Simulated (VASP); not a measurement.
# Ti2CuSb3 (P-4m2) in VASP: notebook, part 2 of 2

VASP 6.6.1.

### Step 3. Single point, PBEsol (biaxial strain in the a-b plane: +2.0 %)

Contents of INCAR:

```
PREC = Accurate
ENCUT = 520
EDIFF = 1E-6
ISMEAR = 0
SIGMA = 0.1
LREAL = False
LASPH = True
NELM = 80
ALGO = Normal
ISIF = 2
LWAVE = False
LCHARG = False
GGA = PS
NBANDS = 34
```

Contents of KPOINTS:

```
Automatic mesh
0
Gamma
  10 10 6
```

Contents of POSCAR:

```
Ti2CuSb3
1.0
    3.8236958100      0.0000000000      0.0000000000
    0.0000000000      3.8236958100      0.0000000000
    0.0000000000      0.0000000000      8.0733709005
Ti Cu Sb
2 1 3
Direct
    0.0000000000      0.5000000000      0.7375011784
    0.5000000000      0.0000000000      0.2624988216
    0.0000000000      0.0000000000      0.0000000000
    0.0000000000      0.5000000000      0.3751423657
    0.5000000000      0.0000000000      0.6248576343
    0.5000000000      0.5000000000      0.0000000000
```

Potentials or basis: VASP PAW PBE potentials, release 64 (Ti_sv, Cu, Sb).

Run with:

```console
$ cat potpaw_PBE.64/Ti_sv/POTCAR potpaw_PBE.64/Cu/POTCAR potpaw_PBE.64/Sb/POTCAR > POTCAR
$ mpirun -np 1 vasp_std > vasp.out
```

OUTCAR:

```text
PREC = Accurate
   ENCUT = 520
   EDIFF = 1E-6
   ISMEAR = 0
   LREAL = False
   LASPH = True
   NELM = 80
   ISIF = 2
   GGA = PS

 ion  position               nearest neighbor table
   1  0.000  0.500  0.738-   5 2.85   5 2.85   5 2.85   5 2.85   3 2.85   6 2.85   6 2.85   3 2.85
                             4 2.93
   2  0.500  0.000  0.262-   4 2.85   4 2.85   4 2.85   4 2.85   6 2.85   3 2.85   6 2.85   3 2.85
                             5 2.93
   3  0.000  0.000  0.000-   6 2.70   6 2.70   6 2.70   6 2.70   2 2.85   2 2.85   1 2.85   1 2.85

   4  0.000  0.500  0.375-   2 2.85   2 2.85   2 2.85   2 2.85   1 2.93   5 3.37   5 3.37   5 3.37
                             5 3.37   6 3.58   6 3.58
   5  0.500  0.000  0.625-   1 2.85   1 2.85   1 2.85   1 2.85   2 2.93   4 3.37   4 3.37   4 3.37
                             4 3.37   6 3.58   6 3.58
   6  0.500  0.500  0.000-   3 2.70   3 2.70   3 2.70   3 2.70   2 2.85   1 2.85   1 2.85   2 2.85
                             4 3.58   5 3.58   4 3.58   5 3.58

  LATTYP: Found a simple tetragonal cell.
 ALAT       =     3.8236958100
 C/A-ratio  =     2.1114051174

  Lattice vectors:

 A1 = (   3.8236958100,   0.0000000000,   0.0000000000)
 A2 = (   0.0000000000,   3.8236958100,   0.0000000000)
 A3 = (   0.0000000000,   0.0000000000,   8.0733709005)

Analysis of symmetry for initial positions (statically):
=====================================================================
 Subroutine PRICEL returns:
 Original cell was already a primitive cell.

 Routine SETGRP: Setting up the symmetry group for a
 simple tetragonal supercell.

 Subroutine GETGRP returns: Found  8 space group operations
 (whereof  8 operations were pure point group operations)
 out of a pool of 16 trial point group operations.

The static configuration has the point symmetry D_2d.

Analysis of symmetry for dynamics (positions and initial velocities):
[... 140 lines left out ...]
  volume/ion in A,a.u.               =      19.67       132.76
  Fermi-wavevector in a.u.,A,eV,Ry     =   1.229488  2.323395 20.567122  1.511641
  Thomas-Fermi vector in A             =   2.364373
   LORBIT       =      0    0 simple, 1 ext, 2 COOP (PROOUT), +10 PAW based schemes
   GGA     = PS    functional components
   LHFCALC =     F    Hartree Fock is set to
   AEXX    =    0.0000 exact exchange contribution
   IVDW    =     0    specifies the selected vdW correction
   LEPSILON=     F    determine dielectric tensor
   LRPA    =     F    only Hartree local field effects (RPA)
 non-spin polarized calculation
 Gauss-broadening in eV      SIGMA  =   0.10
  energy-cutoff  :      520.00
  volume of cell :      118.04
 maximum number of plane-waves:      3200
   NGX = 15   NGY = 15   NGZ = 31

 number of electron      49.9999985 magnetization

 Free energy of the ion-electron system (eV)
  ---------------------------------------------------
  ext. energy  EPLUGINS =         0.00000000
  ---------------------------------------------------
  free energy    TOTEN  =       -36.75279668 eV

  energy without entropy =      -36.72701164  energy(sigma->0) =      -36.73990416

 E-fermi :   8.8707     XC(G=0): -11.2596

 val. band max:        8.8608264790   @ k =   0.2000   0.0000   0.5000
 cond. band min:       8.8711058511   @ k =   0.3000   0.3000   0.5000
 fundamental gap:      0.0102793722
 Fermi energy:         8.8707284767

 k-point     1 :       0.0000    0.0000    0.0000
  band No.  band energies     occupation
      1     -47.8707      2.00000
      2     -47.8705      2.00000
      3     -24.2865      2.00000
      4     -24.2865      2.00000
      5     -24.2635      2.00000
      6     -24.2556      2.00000
[... 877 lines left out ...]
     33      12.0130      0.00000
     34      12.7664      0.00000

 [... further k-points ...]

------------------------ aborting loop because EDIFF is reached ----------------------------------------

  FORCE on cell =-STRESS in cart. coord.  units (eV):
  Direction    XX          YY          ZZ          XY          YZ          ZX
  --------------------------------------------------------------------------------------
  -------------------------------------------------------------------------------------
  Total       -2.7957058     -2.7957058     -0.0769517      0.0000000      0.0000000      0.0000000
  in kB      -37.9472646    -37.9472646     -1.0444977      0.0000000      0.0000000      0.0000000
  external PRESSURE =     -25.6463423 kB  Pullay stress =       0.0000000 kB

 VOLUME and BASIS-vectors are now :
 -----------------------------------------------------------------------------
  energy-cutoff  :      520.00
  volume of cell :      118.04
      direct lattice vectors                 reciprocal lattice vectors
     3.823695810  0.000000000  0.000000000     0.261527080  0.000000000  0.000000000
     0.000000000  3.823695810  0.000000000     0.000000000  0.261527080  0.000000000
     0.000000000  0.000000000  8.073370901     0.000000000  0.000000000  0.123863998

 POSITION                                       TOTAL-FORCE (eV/Angst)
 -----------------------------------------------------------------------------------
      0.00000      1.91185      5.95412         0.000000      0.000000      0.000674
      1.91185      0.00000      2.11925        -0.000000      0.000000     -0.000674
      0.00000      0.00000      0.00000         0.000000      0.000000      0.000000
      0.00000      1.91185      3.02866        -0.000000      0.000000     -0.148930
      1.91185      0.00000      5.04471        -0.000000      0.000000      0.148930
      1.91185      1.91185      0.00000        -0.000000      0.000000      0.000000
 -----------------------------------------------------------------------------------
    total drift:                               -0.000000      0.000000      0.000000

  FREE ENERGIE OF THE ION-ELECTRON SYSTEM (eV)
  ---------------------------------------------------
  free  energy   TOTEN  =       -36.7527966794 eV

  energy  without entropy=      -36.7270116404  energy(sigma->0) =      -36.73990416
```

OSZICAR:

```text
N       E                     dE             d eps       ncg     rms          rms(c)
DAV:   1     0.502316620318E+03    0.50232E+03   -0.22179E+04  5712   0.159E+03
DAV:   2     0.179408927664E+02   -0.48438E+03   -0.47172E+03  5854   0.441E+02
DAV:   3    -0.350176648277E+02   -0.52959E+02   -0.50717E+02  8660   0.137E+02
DAV:   4    -0.413431989809E+02   -0.63255E+01   -0.62390E+01  9928   0.381E+01
DAV:   5    -0.418101359745E+02   -0.46694E+00   -0.46657E+00  8040   0.795E+00    0.183E+01
DAV:   6    -0.397011067183E+02    0.21090E+01   -0.67294E+01  8270   0.140E+02    0.109E+01
DAV:   7    -0.367033804707E+02    0.29977E+01   -0.16620E+01  7902   0.592E+01    0.483E+00
DAV:   8    -0.368004515979E+02   -0.97071E-01   -0.16067E+00  9528   0.120E+01    0.261E+00
DAV:   9    -0.368403202739E+02   -0.39869E-01   -0.85691E-01  7960   0.210E+01    0.236E+00
DAV:  10    -0.367529338045E+02    0.87386E-01   -0.38963E-01  7886   0.134E+01    0.547E-01
DAV:  11    -0.367528590905E+02    0.74714E-04   -0.49078E-02  7938   0.154E+00    0.219E-01
DAV:  12    -0.367528676501E+02   -0.85596E-05   -0.25936E-03  9266   0.554E-01    0.178E-01
DAV:  13    -0.367528037359E+02    0.63914E-04   -0.35497E-04  9066   0.267E-01    0.668E-02
DAV:  14    -0.367528051011E+02   -0.13652E-05   -0.87225E-05  8638   0.759E-02    0.255E-02
DAV:  15    -0.367527960710E+02    0.90301E-05   -0.35802E-05  8958   0.128E-01    0.663E-03
DAV:  16    -0.367527966794E+02   -0.60842E-06   -0.64452E-06  6094   0.162E-02
   1 F= -.36752797E+02 E0= -.36739904E+02  d E =-.257850E-01
```

Wall time 2.3 min (1 thread of Intel Xeon 6975P-C (Granite Rapids), shared host); peak memory 0.44 GiB.

Results:

- Free energy: -36.7528 eV
- Pressure: -2.6 GPa
- Largest force: 0.149 eV/Å
- Band gap on the k mesh: zero (bands 25 and 26 overlap by 1.99 eV)

Forces on the atoms (eV/Å):
```
Ti   0.000  0.000  0.001
Ti   0.000  0.000 -0.001
Cu   0.000  0.000  0.000
Sb   0.000  0.000 -0.149
Sb   0.000  0.000  0.149
Sb   0.000  0.000  0.000
```

Caveat: the cell differs from its parent crystal (biaxial strain in the a-b plane: +2.0 %); the PAW data sets were made with another functional, which shifts forces and pressure a little; spin-orbit coupling is left out, which moves the levels of the heavy elements.

### Step 4. Relaxation of shape and atoms at fixed volume, PBEsol (18.56 Å³/atom)

This run uses another cell than the first one, of 18.56 Å³/atom.

Contents of INCAR:

```
  PREC = Accurate
  ENCUT = 600
  EDIFF = 1E-6
  ISMEAR = 0
  SIGMA = 0.1
  LREAL = False
  LASPH = True
  NELM = 80
  ALGO = Normal
  ISIF = 4
  LWAVE = False
  LCHARG = False
  GGA = PS
  IBRION = 2
  NSW = 50
  EDIFFG = -0.01
```

KPOINTS is that of step 3.

Contents of POSCAR:

```
Ti2CuSb3
1.0
    3.7108529230      0.0000000000      0.0000000000
    0.0000000000      3.7108529230      0.0000000000
    0.0000000000      0.0000000000      8.0888827086
Ti Cu Sb
2 1 3
Direct
    0.0000000000      0.5000000000      0.7375011759
    0.5000000000      0.0000000000      0.2624988241
    0.0000000000      0.0000000000      0.0000000000
    0.0000000000      0.5000000000      0.3751423662
    0.5000000000      0.0000000000      0.6248576338
    0.5000000000      0.5000000000      0.0000000000
```

Potentials or basis: VASP PAW PBE potentials, release 64 (Ti_sv, Cu, Sb).

Run with:

```console
$ cat potpaw_PBE.64/Ti_sv/POTCAR potpaw_PBE.64/Cu/POTCAR potpaw_PBE.64/Sb/POTCAR > POTCAR
$ mpirun -np 1 vasp_std > vasp.out
```

OUTCAR:

```text
PREC = Accurate
   ENCUT = 600
   EDIFF = 1E-6
   ISMEAR = 0
   LREAL = False
   LASPH = True
   NELM = 80
   ISIF = 4
   GGA = PS
   IBRION = 2
   NSW = 50
   EDIFFG = -0.01

 ion  position               nearest neighbor table
   1  0.000  0.500  0.738-   5 2.78   5 2.78   5 2.78   5 2.78   3 2.82   6 2.82   6 2.82   3 2.82
                             4 2.93
   2  0.500  0.000  0.262-   4 2.78   4 2.78   4 2.78   4 2.78   6 2.82   3 2.82   6 2.82   3 2.82
                             5 2.93
   3  0.000  0.000  0.000-   6 2.62   6 2.62   6 2.62   6 2.62   2 2.82   2 2.82   1 2.82   1 2.82

   4  0.000  0.500  0.375-   2 2.78   2 2.78   2 2.78   2 2.78   1 2.93   5 3.31   5 3.31   5 3.31
                             5 3.31   6 3.56   6 3.56
   5  0.500  0.000  0.625-   1 2.78   1 2.78   1 2.78   1 2.78   2 2.93   4 3.31   4 3.31   4 3.31
                             4 3.31   6 3.56   6 3.56
   6  0.500  0.500  0.000-   3 2.62   3 2.62   3 2.62   3 2.62   2 2.82   1 2.82   1 2.82   2 2.82
                             4 3.56   5 3.56   4 3.56   5 3.56

  LATTYP: Found a simple tetragonal cell.
 ALAT       =     3.7108529230
 C/A-ratio  =     2.1797907048

  Lattice vectors:

 A1 = (   3.7108529230,   0.0000000000,   0.0000000000)
 A2 = (   0.0000000000,   3.7108529230,   0.0000000000)
 A3 = (   0.0000000000,   0.0000000000,   8.0888827086)

Analysis of symmetry for initial positions (statically):
=====================================================================
 Subroutine PRICEL returns:
 Original cell was already a primitive cell.

 Routine SETGRP: Setting up the symmetry group for a
 simple tetragonal supercell.

 Subroutine GETGRP returns: Found  8 space group operations
 (whereof  8 operations were pure point group operations)
 out of a pool of 16 trial point group operations.

The static configuration has the point symmetry D_2d.

Analysis of symmetry for dynamics (positions and initial velocities):
=====================================================================
[... 146 lines left out ...]
   IVDW    =     0    specifies the selected vdW correction
   LEPSILON=     F    determine dielectric tensor
   LRPA    =     F    only Hartree local field effects (RPA)
 conjugate gradient relaxation of ions
 non-spin polarized calculation
 Gauss-broadening in eV      SIGMA  =   0.10
  energy-cutoff  :      600.00
  volume of cell :      111.39
 maximum number of plane-waves:      3760
 NGX is ok and might be reduce to    30
   NGX = 15   NGY = 15   NGZ = 33

--------------------------------------- Ionic step        1  -------------------------------------------

 number of electron      50.0000013 magnetization

 Free energy of the ion-electron system (eV)
  ---------------------------------------------------
  ext. energy  EPLUGINS =         0.00000000
  ---------------------------------------------------
  free energy    TOTEN  =       -36.76716623 eV

  energy without entropy =      -36.74118315  energy(sigma->0) =      -36.75417469

------------------------ aborting loop because EDIFF is reached ----------------------------------------

  FORCE on cell =-STRESS in cart. coord.  units (eV):
  Direction    XX          YY          ZZ          XY          YZ          ZX
  --------------------------------------------------------------------------------------
  -------------------------------------------------------------------------------------
  Total        2.5752613      2.5752613      2.3856887      0.0000000      0.0000000     -0.0000000
  in kB       37.0421226     37.0421226     34.3153419      0.0000000      0.0000000     -0.0000000
  external PRESSURE =      36.1331957 kB  Pullay stress =       0.0000000 kB
[... 67 lines left out ...]
--------------------------------------- Ionic step        3  -------------------------------------------

 number of electron      50.0000012 magnetization

 Free energy of the ion-electron system (eV)
  ---------------------------------------------------
  ext. energy  EPLUGINS =         0.00000000
  ---------------------------------------------------
  free energy    TOTEN  =       -36.76735729 eV

  energy without entropy =      -36.74145228  energy(sigma->0) =      -36.75440478

 E-fermi :   9.6039     XC(G=0): -11.5363

 val. band max:        9.6036703042   @ k =   0.2000   0.0000   0.3333
 cond. band min:       9.6053874822   @ k =   0.2000   0.0000   0.0000
 fundamental gap:      0.0017171780
 Fermi energy:         9.6039103644

 k-point     1 :       0.0000    0.0000    0.0000
  band No.  band energies     occupation
      1     -46.9755      2.00000
      2     -46.9751      2.00000
      3     -23.4017      2.00000
      4     -23.3915      2.00000
      5     -23.3887      2.00000
      6     -23.3887      2.00000
[... 781 lines left out ...]
     29      11.2247      0.00000
     30      11.3540      0.00000

 [... further k-points ...]

------------------------ aborting loop because EDIFF is reached ----------------------------------------

  FORCE on cell =-STRESS in cart. coord.  units (eV):
  Direction    XX          YY          ZZ          XY          YZ          ZX
  --------------------------------------------------------------------------------------
  -------------------------------------------------------------------------------------
  Total        2.5217017      2.5217017      2.5369336      0.0000000      0.0000000      0.0000000
  in kB       36.2717299     36.2717299     36.4908231      0.0000000      0.0000000      0.0000000
  external PRESSURE =      36.3447610 kB  Pullay stress =       0.0000000 kB
[... 21 lines left out ...]
  FREE ENERGIE OF THE ION-ELECTRON SYSTEM (eV)
  ---------------------------------------------------
  free  energy   TOTEN  =       -36.7673572875 eV

  energy  without entropy=      -36.7414522766  energy(sigma->0) =      -36.75440478

 reached required accuracy - stopping structural energy minimisation
```

OSZICAR:

```text
N       E                     dE             d eps       ncg     rms          rms(c)
DAV:   1     0.533917861568E+03    0.53392E+03   -0.24609E+04  5040   0.203E+03
DAV:   2     0.251000423957E+02   -0.50882E+03   -0.50037E+03  5070   0.525E+02
DAV:   3    -0.342722523226E+02   -0.59372E+02   -0.57334E+02  8068   0.163E+02
[... 24 lines left out ...]
DAV:   1    -0.367673674477E+02   -0.14543E-04   -0.60675E-04  5716   0.232E-01    0.236E-02
DAV:   2    -0.367673612654E+02    0.61823E-05   -0.44532E-05  6732   0.683E-02    0.132E-02
DAV:   3    -0.367673583084E+02    0.29570E-05   -0.14587E-05  6828   0.821E-02    0.799E-03
DAV:   4    -0.367673572924E+02    0.10160E-05   -0.70227E-06  6140   0.629E-02    0.134E-03
DAV:   5    -0.367673572875E+02    0.49586E-08   -0.58244E-07  3642   0.686E-03
   3 F= -.36767357E+02 E0= -.36754405E+02  d E =-.191059E-03
```

Wall time 18 min (1 thread of AMD EPYC 7R13, shared host); peak memory 0.47 GiB.

Results:

```
Free energy                  : -36.7674 eV
Energy gained by relaxing    : 0.0 meV/atom
Ionic steps                  : 3
Pressure after relaxing      : 3.6 GPa
Largest force after relaxing : 0.009 eV/Å
Band gap on the k mesh       : zero (bands 25 and 26 overlap by 2.18 eV)
```

Forces on the atoms (eV/Å):
```
Ti   0.000  0.000  0.001
Ti   0.000  0.000 -0.001
Cu   0.000  0.000  0.000
Sb   0.000  0.000  0.009
Sb   0.000  0.000 -0.009
Sb   0.000  0.000  0.000
```

Step by step:
| step | energy change (eV) | largest force (eV/Å) | pressure (GPa) | volume (Å³) |
| --- | --- | --- | --- | --- |
| 1 | 0.0000 | 0.0316 | 3.61 | 111.39 |
| 2 | -0.0002 | 0.0124 | 3.62 | 111.39 |
| 3 | -0.0002 | 0.0092 | 3.63 | 111.39 |

Final structure:
```
Ti Cu Sb
1.0
     3.71305    0.00000    0.00000
     0.00000    3.71305    0.00000
     0.00000    0.00000    8.07932
Ti Cu Sb
2 1 3
Direct
  0.00000 0.50000 0.73749
  0.50000 0.00000 0.26251
  0.00000 0.00000 0.00000
  0.00000 0.50000 0.37536
  0.50000 0.00000 0.62464
  0.50000 0.50000 0.00000
```

Caveat: the PAW data sets were made with another functional, which shifts forces and pressure a little; spin-orbit coupling is left out, which moves the levels of the heavy elements.

### Step 5. The runs side by side

| task | cell | cutoff (eV) | gap on the mesh (eV) | pressure (GPa) | largest force (eV/Å) |
| --- | --- | --- | --- | --- | --- |
| single point | a = 3.824, b = 3.824, c = 8.048 Å, 6 atoms, atomic positions A | 520 | none | -2.3 | 0.01 |
| single point | a = 3.824, b = 3.824, c = 8.073 Å, 6 atoms, atomic positions B | 520 | none | -2.6 | 0.15 |
| relaxation of shape and atoms at fixed volume | relaxed from a = 3.711, b = 3.711, c = 8.089 Å, 6 atoms, atomic positions B | 600 | none | 3.6 | 0.01 |

Alike in all rows: level PBEsol; potentials or basis VASP PAW PBE potentials, release 64 (Ti_sv, Cu, Sb); no spin polarisation; k mesh 10 × 10 × 6; smearing gaussian 0.1 eV.

Caveats: the PAW data sets were made with another functional, which shifts forces and pressure a little; spin-orbit coupling is left out, which moves the levels of the heavy elements.

Absolute energies hang on the potentials; compare differences alone.
